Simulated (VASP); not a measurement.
BaC2: single point with LDA

The system is BaC2.

```
Ba C
1.0
     2.61882    1.51197    2.48595
    -2.61882    1.51197    2.48595
     0.00000   -3.02395    2.48595
Ba C
1 2
Direct
  0.00000 0.00000 0.00000
  0.59499 0.59499 0.59499
  0.42512 0.42512 0.42512
```

The cell comes from a database or a generator and needn't be the stable form of this composition.

The cell isn't the ideal one: all C atoms moved +0.075 Å, as atom 2 along Cartesian [0 0 1].

| Item | Value |
| --- | --- |
| Program | VASP 6.6.1 |
| Task | single point |
| Functional | LDA |
| Potentials or basis | VASP PAW LDA potentials, release 64 (Ba_sv, C) |
| Cutoff | 520 eV |
| k mesh | 9 × 9 × 9 |
| Occupations | gaussian, width 0.05 eV |
| Spin | no spin polarisation |

```yaml
Pressure: -4.5 GPa
Largest_force: 0.458 eV/Å
Band_gap_on_the_k_mesh: 1.25 eV, indirect (least direct gap 2.14 eV)
```

Forces in eV/Å, atoms in the order of the input:
```
Ba   0.000  0.000  0.117
C    0.000  0.000 -0.458
C    0.000  0.000  0.340
```

Stress tensor (GPa, compression positive):
```
-4.12  0.00  0.00
 0.00 -4.12  0.00
 0.00  0.00 -5.15
```

Levels at points of the mesh, in eV from the valence-band top:
```csv
k point,band 6,band 7,band 8,band 9,band 10,band 11,band 12,band 13
"(0.00, 0.00, 0.00)",-2.39,-2.15,-0.89,-0.89,1.25,1.25,5.16,5.16
```

Run time: 92 s on 1 thread of AMD EPYC 7R43 64-Core Processor (Zen 3) (shared host), peak memory 0.17 GiB.

Caveat: spin-orbit coupling is left out, which moves the levels of the heavy elements; an odd mesh through Γ misses points on the zone boundary, where band edges often lie.
